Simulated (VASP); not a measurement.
# TaW (Cmmm) in VASP: further runs

Runs on TaW. Level: r2SCAN. Tasks: single point.

All numbers are computed with VASP 6.6.1; they aren't measurements. Logs are shortened: lines on timing, memory, paths and dates and some standing lists are left out, and cuts for length are marked.

## Step 1: The cell of the first run

Symmetry: Cmmm, No. 65, orthorhombic system. Conventional cell: a = 3.228 Å, b = 4.614 Å, c = 4.521 Å, α = 90.00°, β = 90.00°, γ = 90.00°. Within 3.7 Å of Ta (site symmetry mmm) lie 8 W at 2.78 to 3.23 Å and 6 Ta at 2.82 to 3.23 Å. Within 3.7 Å of W (site symmetry mmm) lie 8 Ta at 2.78 to 3.23 Å and 6 W at 2.82 to 3.23 Å.

## Step 2: Single point, r2SCAN

Contents of POSCAR:

```
TaW
1.0
    1.6141287900     -2.3070255000      0.0000000000
    1.6141287900      2.3070255000      0.0000000000
    0.0000000000      0.0000000000      4.5213984100
Ta W
1 1
Direct
    0.0000000000      0.0000000000      0.0000000000
    0.5000000000      0.5000000000      0.5000000000
```

Contents of INCAR.step1:

```
PREC = Accurate ; ENCUT = 550
ISMEAR = 0 ; SIGMA = 0.1
LREAL = False ; LASPH = True
NELM = 120 ; NBANDS = 20
GGA = PE ; ALGO = Normal
EDIFF = 1E-5 ; LWAVE = True
LCHARG = False ; GGA_COMPAT = False
```

Contents of INCAR.step2:

```
PREC = Accurate ; ENCUT = 550
EDIFF = 1E-6 ; ISMEAR = 0
SIGMA = 0.1 ; LREAL = False
LASPH = True ; NELM = 120
ALGO = Normal ; ISIF = 2
LWAVE = False ; LCHARG = False
METAGGA = R2SCAN ; LMIXTAU = True
NBANDS = 20 ; ISTART = 1
GGA_COMPAT = False
```

Contents of KPOINTS:

```
regular mesh
0
Gamma
  6 6 4
```

Potentials or basis: VASP PAW PBE potentials, release 64 (Ta_pv, W_sv).

On the command line:

```console
$ cat potpaw_PBE.64/Ta_pv/POTCAR potpaw_PBE.64/W_sv/POTCAR > POTCAR
$ cp INCAR.step1 INCAR
$ mpirun -np 1 vasp_std > vasp.out
$ cp INCAR.step2 INCAR
$ mpirun -np 1 vasp_std > vasp.out
```

OUTCAR:

```text
PREC = Accurate
   ENCUT = 550
   EDIFF = 1E-6
   ISMEAR = 0
   LREAL = False
   LASPH = True
   NELM = 120
   ISIF = 2
   METAGGA = R2SCAN
   ISTART = 1

 ion  position               nearest neighbor table
   1  0.000  0.000  0.000-   2 2.78   2 2.78   2 2.78   2 2.78   2 3.23   2 3.23   2 3.23   2 3.23

   2  0.500  0.500  0.500-   1 2.78   1 2.78   1 2.78   1 2.78   1 3.23   1 3.23   1 3.23   1 3.23

  LATTYP: Found a base centered orthorhombic cell.
 ALAT       =     3.2282575800
 B/A-ratio  =     1.4292697796
 C/A-ratio  =     1.4005692848

  Lattice vectors:

 A1 = (   1.6141287900,  -2.3070255000,   0.0000000000)
 A2 = (   1.6141287900,   2.3070255000,   0.0000000000)
 A3 = (   0.0000000000,   0.0000000000,   4.5213984100)

Analysis of symmetry for initial positions (statically):
=====================================================================
 Subroutine PRICEL returns:
 Original cell was already a primitive cell.

 Routine SETGRP: Setting up the symmetry group for a
 base centered orthorhombic supercell.

 Subroutine GETGRP returns: Found  8 space group operations
 (whereof  8 operations were pure point group operations)
 out of a pool of  8 trial point group operations.

The static configuration has the point symmetry D_2h.

Analysis of symmetry for dynamics (positions and initial velocities):
=====================================================================
 Subroutine PRICEL returns:
 Original cell was already a primitive cell.

 Routine SETGRP: Setting up the symmetry group for a
 base centered orthorhombic supercell.

 Subroutine GETGRP returns: Found  8 space group operations
 (whereof  8 operations were pure point group operations)
 out of a pool of  8 trial point group operations.

The dynamic configuration has the point symmetry D_2h.

 Subroutine INISYM returns: Found  8 space group operations
 (whereof  8 operations are pure point group operations),
 and found     1 'primitive' translations

----------------------------------------------------------------------------------------

                                     Primitive cell

  volume of cell :      33.6739

  direct lattice vectors                    reciprocal lattice vectors
     1.614128790 -2.307025500  0.000000000     0.309764625 -0.216729291  0.000000000
     1.614128790  2.307025500  0.000000000     0.309764625  0.216729291  0.000000000
     0.000000000  0.000000000  4.521398410     0.000000000  0.000000000  0.221170512

  length of vectors
     2.815631085  2.815631085  4.521398410     0.378055166  0.378055166  0.221170512

  position of ions in fractional coordinates (direct lattice)
     0.000000000  0.000000000  0.000000000
     0.500000000  0.500000000  0.500000000

  ion indices of the primitive-cell ions
   primitive index   ion index
                 1           1
                 2           2

----------------------------------------------------------------------------------------

 KPOINTS: regular mesh

Automatic generation of k-mesh.
 Grid dimensions read from file:
 generate k-points for:    6    6    4

 Generating k-lattice:

  Cartesian coordinates                     Fractional coordinates (reciprocal lattice)
     0.051627438 -0.036121548  0.000000000     0.166666667  0.000000000  0.000000000
     0.051627438  0.036121548  0.000000000     0.000000000  0.166666667  0.000000000
     0.000000000  0.000000000  0.055292628     0.000000000  0.000000000  0.250000000

  Length of vectors
     0.063009194  0.063009194  0.055292628

  Shift w.r.t. Gamma in fractional coordinates (k-lattice)
     0.000000000  0.000000000  0.000000000

 Subroutine IBZKPT returns following result:
 ===========================================

 Found     39 irreducible k-points:

 Following reciprocal coordinates:
            Coordinates               Weight
  0.000000  0.000000  0.000000      1.000000
  0.166667  0.000000  0.000000      4.000000
  0.333333 -0.000000  0.000000      4.000000
  0.500000  0.000000  0.000000      2.000000
  0.166667  0.166667  0.000000      2.000000
  0.333333  0.166667  0.000000      4.000000
[... 16 lines left out ...]
  0.333333  0.333333  0.250000      4.000000
  0.500000  0.333333  0.250000      8.000000
 [... further k-points ...]
   k-points           NKPTS =     39   k-points in BZ     NKDIM =     39   number of bands    NBANDS=     20
   number of dos      NEDOS =    301   number of ions     NIONS =      2
   total plane-waves  NPLWV =  20736
   dimension x,y,z NGX =    24 NGY =   24 NGZ =   36
   dimension x,y,z NGXF=    48 NGYF=   48 NGZF=   72
   ions per type =               1   1
   NGX,Y,Z   is equivalent  to a cutoff of  14.17, 14.17, 13.24 a.u.
   NGXF,Y,Z  is equivalent  to a cutoff of  28.34, 28.34, 26.47 a.u.
 SYSTEM =  unknown system
   PREC   = accura    normal or accurate (medium, high low for compatibility)
   ISTART =      1    job   : 0-new  1-cont  2-samecut
   ICHARG =      0    charge: 1-file 2-atom 10-const
   ISPIN  =      1    spin polarized calculation?
   LNONCOLLINEAR =      F non collinear calculations
   LSORBIT =      F    spin-orbit coupling
   LASPH  =      T    aspherical Exc in radial PAW
   ENCUT  =  550.0 eV  40.42 Ry    6.36 a.u.   5.38  5.38  8.65*2*pi/ulx,y,z
   NELM   =    120;   NELMIN=  2; NELMDL=  0     # of ELM steps
   EDIFF  = 0.1E-05   stopping-criterion for ELM
   LREAL  =      F    real-space projection
   EDIFFG = 0.1E-04   stopping-criterion for IOM
   NSW    =      0    number of steps for IOM
   IBRION =     -1    ionic relax: 0-MD 1-quasi-New 2-CG
   NFREE  =      0    steps in history (QN), initial steepest desc. (CG)
   ISIF   =      2    stress and relaxation
   ISYM   =      2    0-nonsym 1-usesym 2-fastsym
   POTIM  = 0.5000    time-step for ionic-motion
   TEBEG  =    0.0;   TEEND  =   0.0 temperature during run
   PSTRESS=    0.0 pullay stress
   NELECT =      25.0000    total number of electrons
   NUPDOWN=      -1.0000    fix difference up-down
   EMIN   =  10.00;   EMAX   =-10.00  energy-range for DOS
   EFERMI =   0.00;   METHOD = LEGACY
   ISMEAR =     0;   SIGMA  =   0.10  broadening in eV -4-tet -1-fermi 0-gaus
   EFERMI_NEDOS =   21; number of points for ismear=-14 and -15
   IALGO  =     38    algorithm
   IMIX   =      4    mixing-type and parameters
     AMIX     =   0.40;   BMIX     =  1.00
     AMIX_MAG =   1.60;   BMIX_MAG =  1.00
  volume/ion in A,a.u.               =      16.84       113.62
  Fermi-wavevector in a.u.,A,eV,Ry     =   1.482371  2.801276 29.897785  2.197425
  Thomas-Fermi vector in A             =   2.596166
   LORBIT       =      0    0 simple, 1 ext, 2 COOP (PROOUT), +10 PAW based schemes
   METAGGA = R2SCAN    functional components
   LHFCALC =     F    Hartree Fock is set to
   AEXX    =    0.0000 exact exchange contribution
   IVDW    =     0    specifies the selected vdW correction
   LEPSILON=     F    determine dielectric tensor
   LRPA    =     F    only Hartree local field effects (RPA)
 non-spin polarized calculation
 Gauss-broadening in eV      SIGMA  =   0.10
  energy-cutoff  :      550.00
  volume of cell :       33.67
 maximum number of plane-waves:      1001
 NGX is ok and might be reduce to    24
   NGX = 11   NGY = 11   NGZ = 17

 number of electron      24.9999999 magnetization

 Free energy of the ion-electron system (eV)
  ---------------------------------------------------
  ext. energy  EPLUGINS =         0.00000000
  ---------------------------------------------------
  free energy    TOTEN  =      -100.06304379 eV

  energy without entropy =     -100.05530176  energy(sigma->0) =     -100.05917278

 E-fermi :   7.7285     XC(G=0): -14.3651

 val. band max:        7.7178679808   @ k =   0.0000   0.0000   0.0000
 cond. band min:       7.7760118060   @ k =   0.3333  -0.0000   0.5000
 fundamental gap:      0.0581438252
 Fermi energy:         7.7284579022

 k-point     1 :       0.0000    0.0000    0.0000
  band No.  band energies     occupation
      1     -67.4481      2.00000
      2     -31.1664      2.00000
      3     -30.7026      2.00000
      4     -30.5076      2.00000
      5     -26.8847      2.00000
      6     -26.4977      2.00000
[... 12 lines left out ...]
     19      15.6704      0.00000
     20      20.3840      0.00000

 k-point     2 :       0.1667    0.0000    0.0000
  band No.  band energies     occupation
      1     -67.4345      2.00000
      2     -31.1203      2.00000
      3     -30.8421      2.00000
      4     -30.5789      2.00000
      5     -26.8845      2.00000
      6     -26.7037      2.00000
[... 12 lines left out ...]
     19      17.0566      0.00000
     20      19.1717      0.00000

 k-point     3 :       0.3333   -0.0000    0.0000
  band No.  band energies     occupation
      1     -67.4073      2.00000
      2     -31.2083      2.00000
      3     -31.0262      2.00000
      4     -30.6190      2.00000
      5     -27.2111      2.00000
      6     -26.8854      2.00000
[... 12 lines left out ...]
     19      17.3492      0.00000
     20      20.0417      0.00000

 k-point     4 :       0.5000    0.0000    0.0000
  band No.  band energies     occupation
      1     -67.3937      2.00000
      2     -31.3936      2.00000
      3     -30.9782      2.00000
      4     -30.6296      2.00000
      5     -27.4607      2.00000
      6     -26.8866      2.00000
[... 12 lines left out ...]
     19      16.7717      0.00000
     20      19.6199      0.00000

 k-point     5 :       0.1667    0.1667    0.0000
  band No.  band energies     occupation
      1     -67.4191      2.00000
      2     -31.0541      2.00000
      3     -30.9416      2.00000
      4     -30.7327      2.00000
      5     -26.9027      2.00000
      6     -26.8593      2.00000
[... 12 lines left out ...]
     19      17.0050      0.00000
     20      19.0575      0.00000

 k-point     6 :       0.3333    0.1667    0.0000
  band No.  band energies     occupation
      1     -67.3937      2.00000
      2     -31.2167      2.00000
      3     -30.9798      2.00000
      4     -30.8216      2.00000
      5     -27.2262      2.00000
      6     -26.8840      2.00000
[... 12 lines left out ...]
     19      16.3829      0.00000
     20      19.8037      0.00000

 k-point     7 :       0.5000    0.1667    0.0000
  band No.  band energies     occupation
      1     -67.3839      2.00000
      2     -31.3558      2.00000
      3     -30.9729      2.00000
      4     -30.7957      2.00000
      5     -27.3974      2.00000
      6     -26.8456      2.00000
[... 12 lines left out ...]
     19      16.9188      0.00000
     20      20.0204      0.00000
[... 277 lines left out ...]
 k-point    20 :       0.5000    0.1667    0.2500
  band No.  band energies     occupation
      1     -67.3839      2.00000
      2     -31.3670      2.00000
      3     -30.9881      2.00000
      4     -30.7985      2.00000
      5     -27.3762      2.00000
      6     -26.8267      2.00000
[... 12 lines left out ...]
     19      16.2328      0.00000
     20      19.6392      0.00000

 k-point    21 :      -0.3333    0.1667    0.2500
  band No.  band energies     occupation
      1     -67.3995      2.00000
      2     -31.1520      2.00000
      3     -31.0228      2.00000
      4     -30.7635      2.00000
      5     -27.1072      2.00000
      6     -26.8544      2.00000
[... 12 lines left out ...]
     19      15.5778      0.00000
     20      20.0384      0.00000

 k-point    22 :      -0.1667    0.1667    0.2500
  band No.  band energies     occupation
      1     -67.4248      2.00000
      2     -31.0777      2.00000
      3     -30.7933      2.00000
      4     -30.7488      2.00000
      5     -26.9090      2.00000
      6     -26.6311      2.00000
[... 12 lines left out ...]
     19      13.4989      0.00000
     20      20.0394      0.00000

 k-point    23 :       0.3333    0.3333    0.2500
  band No.  band energies     occupation
      1     -67.3721      2.00000
      2     -31.1937      2.00000
      3     -31.1409      2.00000
      4     -30.9622      2.00000
      5     -27.1769      2.00000
      6     -27.0665      2.00000
[... 12 lines left out ...]
     19      17.0526      0.00000
     20      19.5384      0.00000

 k-point    24 :       0.5000    0.3333    0.2500
  band No.  band energies     occupation
      1     -67.3642      2.00000
      2     -31.3465      2.00000
      3     -31.0474      2.00000
      4     -30.9507      2.00000
      5     -27.3711      2.00000
      6     -26.9592      2.00000
[... 12 lines left out ...]
     19      16.8879      0.00000
     20      19.0869      0.00000

 [... further k-points ...]

------------------------ aborting loop because EDIFF is reached ----------------------------------------

  FORCE on cell =-STRESS in cart. coord.  units (eV):
  Direction    XX          YY          ZZ          XY          YZ          ZX
  --------------------------------------------------------------------------------------
  -------------------------------------------------------------------------------------
  Total       -0.0357257      0.3548364     -0.0807847      0.0000000      0.0000000      0.0000000
  in kB       -1.6998017     16.8828340     -3.8436721      0.0000000      0.0000000      0.0000000
  external PRESSURE =       3.7797868 kB  Pullay stress =       0.0000000 kB

 VOLUME and BASIS-vectors are now :
 -----------------------------------------------------------------------------
  energy-cutoff  :      550.00
  volume of cell :       33.67
      direct lattice vectors                 reciprocal lattice vectors
     1.614128790 -2.307025500  0.000000000     0.309764625 -0.216729291  0.000000000
     1.614128790  2.307025500  0.000000000     0.309764625  0.216729291  0.000000000
     0.000000000  0.000000000  4.521398410     0.000000000  0.000000000  0.221170512

 POSITION                                       TOTAL-FORCE (eV/Angst)
 -----------------------------------------------------------------------------------
      0.00000      0.00000      0.00000         0.000000      0.000000      0.000000
      1.61413      0.00000      2.26070         0.000000      0.000000      0.000000
 -----------------------------------------------------------------------------------
    total drift:                                0.000000      0.000000     -0.000000

  FREE ENERGIE OF THE ION-ELECTRON SYSTEM (eV)
  ---------------------------------------------------
  free  energy   TOTEN  =      -100.0630437877 eV

  energy  without entropy=     -100.0553017633  energy(sigma->0) =     -100.05917278
```

Run time: 50 s. Hardware: 1 thread of Intel Xeon (Emerald Rapids), shared host; peak memory 0.18 GiB.

Results:

```
Free energy            : -100.0630 eV
Pressure               : 0.4 GPa
Band gap on the k mesh : zero (an odd number of electrons rules out a gap without spin polarisation)
```

Stress tensor (GPa, compression positive):
```
-0.17  0.00  0.00
 0.00  1.69  0.00
 0.00  0.00 -0.38
```

Caveat: the k points lie up to 0.40 Å⁻¹ apart, too coarse for converged energies and pressures of a metal; the PAW data sets were made with another functional, which shifts forces and pressure a little; spin-orbit coupling is left out, which moves the levels of the heavy elements.

[end of part 1 of 2]

The gap in the log of VASP goes by the Fermi energy; the results here count the filled bands.